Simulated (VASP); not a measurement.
# A few sheets of TiTe2: what the settings do to the work function, part 2 of 5

Aim: find which settings matter for a slab model of a few sheets of TiTe2, and what they cost.

VASP 6.6.1, plane waves and PAW; the level of theory is named at each step.

So far, highest filled level below the vacuum (eV): step 2 (the base run) 5.23.

## (3) Another mesh, mesh points along a 3, k-mesh 3×3×1

Level of this step: LDA, no spin polarisation; plane waves and PAW (Te, Ti) (VASP).

The mesh decides how well the Fermi level or the band edge is found.

Input file INCAR:

```
SYSTEM = TiTe2
PREC = Normal
ENCUT = 350
EDIFF = 1E-06
NELM = 120
ISMEAR = 0
SIGMA = 0.05
LREAL = .FALSE.
ALGO = Normal
GGA = CA
NBANDS = 22
LASPH = .TRUE.
LORBIT = 11
LWAVE = .FALSE.
LCHARG = .FALSE.
NCORE = 4
IDIPOL = 3
LDIPOL = .TRUE.
DIPOL = 0.5 0.5 0.5
LVHAR = .TRUE.
LVACPOTAV = .TRUE.
```

Input file POSCAR:

```
TiTe2
1.0
    3.7770000000      0.0000000000      0.0000000000
   -1.8885000000      3.2709779500      0.0000000000
    0.0000000000      0.0000000000     24.9133488000
Te Ti
4 2
Direct
    0.6666666670      0.3333333330      0.6989565690
    0.3333333330      0.6666666670      0.5618674600
    0.6666666670      0.3333333330      0.4381325400
    0.3333333330      0.6666666670      0.3010434310
    0.0000000000      0.0000000000      0.6304120140
    0.0000000000      0.0000000000      0.3695879860
```

Input file KPOINTS:

```
Automatic mesh
0
Gamma
3 3 1
0 0 0
```

Potentials, in the order of the species: Te and Ti (PBE family, release 64).

On the command line:

```bash
$ mpirun -np 4 vasp_std
```

The program printed:

```text
[banner, memory and clock lines left out]
running    4 mpi-ranks, on    1 nodes
 distrk:  each k-point on    4 cores,    1 groups
 distr:  one band on    4 cores,    1 groups

 POSCAR found type information on POSCAR TeTi
 POSCAR found :  2 types and       6 ions
 [... a notice as in an earlier step ...]

 LDA part: xc-table for (Slater(with rela. corr.)+CA(PZ))
 , standard interpolation
 POSCAR, INCAR and KPOINTS ok, starting setup
 FFT: planning ... GRIDC
 FFT: planning ... GRID_SOFT
 FFT: planning ... GRID
 WAVECAR not read
 entering main loop
       N       E                     dE             d eps       ncg     rms          rms(c)
DAV:   1     0.186530105866E+03    0.18653E+03   -0.82396E+03   132   0.800E+02
DAV:   2    -0.166193464525E+02   -0.20315E+03   -0.19454E+03   184   0.191E+02
DAV:   3    -0.392431078062E+02   -0.22624E+02   -0.22253E+02   184   0.711E+01
DAV:   4    -0.401904506638E+02   -0.94734E+00   -0.88702E+00   178   0.153E+01
DAV:   5    -0.402199373505E+02   -0.29487E-01   -0.29470E-01   194   0.291E+00    0.188E+01
DAV:   6    -0.412704167368E+02   -0.10505E+01   -0.62421E+01   184   0.396E+01    0.200E+01
DAV:   7    -0.374989763076E+02    0.37714E+01   -0.78597E+01   184   0.616E+01    0.120E+01
DAV:   8    -0.367555725804E+02    0.74340E+00   -0.39007E+00   140   0.931E+00    0.679E+00
DAV:   9    -0.359532100148E+02    0.80236E+00   -0.22056E+00   176   0.861E+00    0.266E+00
DAV:  10    -0.358719870793E+02    0.81223E-01   -0.16439E-01   190   0.221E+00    0.192E+00
DAV:  11    -0.358551997161E+02    0.16787E-01   -0.16208E-02   182   0.718E-01    0.146E+00
DAV:  12    -0.358357950077E+02    0.19405E-01   -0.81605E-02   178   0.181E+00    0.574E-01
DAV:  13    -0.358357995887E+02   -0.45810E-05   -0.90631E-03   174   0.542E-01    0.238E-01
DAV:  14    -0.358353188513E+02    0.48074E-03   -0.12080E-03   170   0.242E-01    0.143E-01
DAV:  15    -0.358353012438E+02    0.17608E-04   -0.25500E-04   144   0.754E-02    0.746E-02
DAV:  16    -0.358353873213E+02   -0.86078E-04   -0.71701E-04   176   0.149E-01    0.292E-02
DAV:  17    -0.358355138472E+02   -0.12653E-03   -0.14642E-04   170   0.800E-02    0.243E-02
DAV:  18    -0.358355983295E+02   -0.84482E-04   -0.41037E-05   132   0.203E-02    0.224E-02
DAV:  19    -0.358356319296E+02   -0.33600E-04   -0.27401E-05   184   0.282E-02    0.131E-02
DAV:  20    -0.358356726440E+02   -0.40714E-04   -0.73120E-06   132   0.137E-02    0.188E-02
DAV:  21    -0.358356945546E+02   -0.21911E-04   -0.14999E-05   170   0.253E-02    0.142E-02
DAV:  22    -0.358357098191E+02   -0.15264E-04   -0.93568E-07    94   0.514E-03    0.855E-03
DAV:  23    -0.358357266841E+02   -0.16865E-04   -0.30677E-06   110   0.996E-03    0.751E-03
DAV:  24    -0.358357325125E+02   -0.58284E-05   -0.18703E-06   110   0.969E-03    0.514E-03
DAV:  25    -0.358357362173E+02   -0.37048E-05   -0.26516E-07    74   0.249E-03    0.439E-03
DAV:  26    -0.358357367594E+02   -0.54204E-06   -0.54764E-08    66   0.118E-03
 [... a notice as in an earlier step ...]

   1 F= -.35835737E+02 E0= -.35827137E+02  d E =-.171991E-01
```

Elapsed: 3.2 s, on 4 MPI ranks of Intel Xeon 6975P-C (Granite Rapids), shared host; peak memory 0.45 GiB; 10 s of CPU time.

From OUTCAR (step 3):

```text
The static configuration has the point symmetry D_3d.

 Found      3 irreducible k-points:

   k-points           NKPTS =      3   k-points in BZ     NKDIM =      3   number of bands    NBANDS=     22

   NELECT =      32.0000    total number of electrons

 E-fermi :   0.2821

 k-point     1 :       0.0000    0.0000    0.0000
  band No.  band energies     occupation
    ...
      8      -1.2829      2.00000
      9      -1.2829      2.00000
     10      -1.2425      2.00000
     11      -1.2425      2.00000
     12      -0.1519      2.00000
     13       0.6999      0.00000
     14       0.6999      0.00000
     15       0.7059      0.00000
     16       0.7059      0.00000
     17       0.7361      0.00000
    ...

 k-point     2 :       0.3333    0.0000    0.0000
  band No.  band energies     occupation
    ...
     13      -1.2976      2.00000
     14      -0.6424      2.00000
     15      -0.5061      2.00000
     16      -0.3170      2.00000
     17       0.2669      1.33273
     18       0.4033      0.00061
     19       1.5463      0.00000
     20       1.5851      0.00000
     21       1.6220      0.00000
     22       1.8207      0.00000

  Total       -4.2421707     -4.2421707     -2.4237126      0.0000000      0.0000000     -0.0000000
  in kB      -22.0821833    -22.0821833    -12.6163868      0.0000000      0.0000000     -0.0000000
  external PRESSURE =     -18.9269178 kB  Pullay stress =       0.0000000 kB

 POSITION                                       TOTAL-FORCE (eV/Angst)
 -----------------------------------------------------------------------------------
      1.88850      1.09033     17.41335         0.000000      0.000000     -0.206500
     -0.00000      2.18065     13.99800        -0.000000      0.000000      0.504625
      1.88850      1.09033     10.91535         0.000000      0.000000     -0.504625
     -0.00000      2.18065      7.50000        -0.000000     -0.000000      0.206500
      0.00000      0.00000     15.70567         0.000000     -0.000000     -0.294151
      0.00000      0.00000      9.20767         0.000000      0.000000      0.294151
 -----------------------------------------------------------------------------------
    total drift:                                0.000000     -0.000000      0.000000

  FREE ENERGIE OF THE ION-ELECTRON SYSTEM (eV)
  ---------------------------------------------------
  free  energy   TOTEN  =       -35.8357367594 eV

  energy  without entropy=      -35.8185376731  energy(sigma->0) =      -35.82713722

 vacuum level on the upper side and lower side of the slab         5.514         5.514

 total charge
# of ion       s       p       d       tot
------------------------------------------
    1        1.389   1.998   0.031   3.417
    2        1.386   1.995   0.034   3.415
    3        1.386   1.995   0.034   3.415
    4        1.389   1.998   0.031   3.417
    5        0.380   0.575   2.411   3.366
    6        0.380   0.575   2.411   3.366
--------------------------------------------------
tot          6.310   9.135   4.952  20.397

[... 7 parts as in an earlier step ...]

[... 3 further parts left out ...]
```

Numbers from this step:

```yaml
free_energy_toten: -35.84 eV
energy_at_zero_smearing: -35.83 eV
fermi_energy: 0.2821 eV
vacuum_levels: 5.514, 5.514 eV
work_functions_of_the_upper_and_lower_face: 5.232, 5.232 eV
highest_filled_level_below_the_vacuum: 5.232 eV
```

Force by atom:

```tsv
atom	x (eV/Å)	y (eV/Å)	z (eV/Å)	size
Te1	0.000	0.000	-0.206	0.206
Te2	0.000	0.000	0.505	0.505
Te3	0.000	0.000	-0.505	0.505
Te4	0.000	0.000	0.206	0.206
Ti5	0.000	0.000	-0.294	0.294
Ti6	0.000	0.000	0.294	0.294
```

Against the base run its depth below the vacuum changes by +0.00 eV and the energy by +63.1 meV an atom.

## (4) Another mesh, mesh points along a 6, k-mesh 6×6×1

INCAR, as its differences from that of step 3:

```diff
@@ -15,3 +15,3 @@
 LCHARG = .FALSE.
-NCORE = 4
+KPAR = 4
 IDIPOL = 3
```

POSCAR is that of step 3.

Input file KPOINTS:

```
Automatic mesh
0
Gamma
6 6 1
0 0 0
```

On the command line:

```bash
$ mpirun -np 4 vasp_std
```

The program printed:

```text
[banner, memory and clock lines left out]
running    4 mpi-ranks, on    1 nodes
[...]
[... a notice as in an earlier step ...]

 LDA part: xc-table for (Slater(with rela. corr.)+CA(PZ))
 , standard interpolation
 POSCAR, INCAR and KPOINTS ok, starting setup
[...]
entering main loop
       N       E                     dE             d eps       ncg     rms          rms(c)
DAV:   1     0.179906179501E+03    0.17991E+03   -0.83468E+03   308   0.810E+02
DAV:   2    -0.183618137937E+02   -0.19827E+03   -0.19175E+03   422   0.190E+02
DAV:   3    -0.401763029603E+02   -0.21814E+02   -0.21185E+02   434   0.694E+01
DAV:   4    -0.409610605074E+02   -0.78476E+00   -0.77559E+00   414   0.143E+01
[...]
DAV:  24    -0.361856683292E+02   -0.12887E-05   -0.35319E-07   154   0.595E-03    0.634E-03
DAV:  25    -0.361856694584E+02   -0.11292E-05   -0.18862E-07   154   0.184E-03    0.443E-03
DAV:  26    -0.361856696383E+02   -0.17987E-06   -0.49839E-08   154   0.157E-03
 [... a notice as in an earlier step ...]

   1 F= -.36185670E+02 E0= -.36183944E+02  d E =-.345190E-02
```

Wall time 5.8 s (4 MPI ranks); peak memory 0.69 GiB.

OUTCAR, selected parts (step 4):

```text
  Total       -4.1531809     -4.1531809     -3.1387098      0.0000000      0.0000000      0.0000000
  in kB      -21.6189561    -21.6189561    -16.3382313      0.0000000      0.0000000      0.0000000
  external PRESSURE =     -19.8587145 kB  Pullay stress =       0.0000000 kB

 POSITION                                       TOTAL-FORCE (eV/Angst)
 -----------------------------------------------------------------------------------
      1.88850      1.09033     17.41335         0.000000      0.000000     -0.334802
     -0.00000      2.18065     13.99800        -0.000000      0.000000      0.358063
      1.88850      1.09033     10.91535         0.000000     -0.000000     -0.358063
     -0.00000      2.18065      7.50000        -0.000000     -0.000000      0.334802
      0.00000      0.00000     15.70567        -0.000000      0.000000     -0.139951
      0.00000      0.00000      9.20767        -0.000000     -0.000000      0.139951
 -----------------------------------------------------------------------------------
    total drift:                                0.000000     -0.000000      0.000000

  FREE ENERGIE OF THE ION-ELECTRON SYSTEM (eV)
  ---------------------------------------------------
  free  energy   TOTEN  =       -36.1856696383 eV

  energy  without entropy=      -36.1822177351  energy(sigma->0) =      -36.18394369

[... 1 part as in an earlier step ...]

[... 2 further parts left out ...]
[key lines of the parts left out:]
E-fermi :   0.1833
```

Against the base run its depth below the vacuum changes by +0.06 eV and the energy by +3.7 meV an atom.

## (5) Another mesh, mesh points along a 12, k-mesh 12×12×1

INCAR is that of step 4.

POSCAR is that of step 4.

Input file KPOINTS:

```
Automatic mesh
0
Gamma
12 12 1
0 0 0
```

On the command line:

```bash
$ mpirun -np 4 vasp_std
```

The program printed:

```text
[... set-up lines as in an earlier step ...]
 entering main loop
       N       E                     dE             d eps       ncg     rms          rms(c)
DAV:   1     0.185486918658E+03    0.18549E+03   -0.83249E+03   836   0.808E+02
DAV:   2    -0.157846339700E+02   -0.20127E+03   -0.19330E+03  1138   0.195E+02
DAV:   3    -0.399819913800E+02   -0.24197E+02   -0.23104E+02  1130   0.706E+01
DAV:   4    -0.410052484011E+02   -0.10233E+01   -0.10167E+01  1186   0.163E+01
[...]
DAV:  23    -0.362131302237E+02   -0.10612E-04   -0.92042E-07   536   0.504E-03    0.163E-03
DAV:  24    -0.362131337338E+02   -0.35101E-05   -0.36137E-07   464   0.297E-03    0.175E-03
DAV:  25    -0.362131339029E+02   -0.16905E-06   -0.72068E-08   418   0.152E-03
 [... a notice as in an earlier step ...]

   1 F= -.36213134E+02 E0= -.36211667E+02  d E =-.293308E-02
```

It took 10 s on 4 MPI ranks; peak memory 0.81 GiB.

Parts of OUTCAR (step 5):

```text
  Total       -4.5397424     -4.5397424     -2.6991497     -0.0000000      0.0000000      0.0000000
  in kB      -23.6311622    -23.6311622    -14.0501461     -0.0000000      0.0000000      0.0000000
  external PRESSURE =     -20.4374901 kB  Pullay stress =       0.0000000 kB

 POSITION                                       TOTAL-FORCE (eV/Angst)
 -----------------------------------------------------------------------------------
      1.88850      1.09033     17.41335         0.000000      0.000000     -0.278476
     -0.00000      2.18065     13.99800        -0.000000     -0.000000      0.291237
      1.88850      1.09033     10.91535         0.000000      0.000000     -0.291237
     -0.00000      2.18065      7.50000         0.000000     -0.000000      0.278476
      0.00000      0.00000     15.70567         0.000000      0.000000     -0.126504
      0.00000      0.00000      9.20767         0.000000     -0.000000      0.126504
 -----------------------------------------------------------------------------------
    total drift:                                0.000000     -0.000000      0.000000

  FREE ENERGIE OF THE ION-ELECTRON SYSTEM (eV)
  ---------------------------------------------------
  free  energy   TOTEN  =       -36.2131339029 eV

  energy  without entropy=      -36.2102008236  energy(sigma->0) =      -36.21166736

[... 1 part as in an earlier step ...]

[... 2 further parts left out ...]
[key lines of the parts left out:]
E-fermi :   0.2679
```

Against the base run its depth below the vacuum changes by -0.02 eV and the energy by -1.0 meV an atom.

## (6) Side by side

Times are for 4 MPI ranks of Intel Xeon 6975P-C (Granite Rapids), shared host. The series side by side:

```tsv
no.	mesh points along a	highest filled level below the vacuum (eV)	energy at zero smearing (eV)	time	memory (GiB)
1	3	5.232	-35.83	3.2 s	0.45
2	6	5.295	-36.18	5.8 s	0.69
3	12	5.212	-36.21	10 s	0.81
```

(Part 2 of 5 ends here.)

[Lines on the potential files, build, host, timing and source positions are cut from VASP's logs without a mark.]

[Logs are printed without paths, hosts, clocks, repeated set-up lines and the standing remarks that a program may print on its own settings, such as how far it seeks lower states.]

[Hosts, paths, dates, database ids (printed as entryN), source tags and the programs' standing remarks are cut or masked in the printed files.]

[Runs that stopped without an error message from VASP are left out.]

[In band tables of VASP the shares of atoms and orbitals are scaled to a sum of 1 inside the atoms' spheres.]
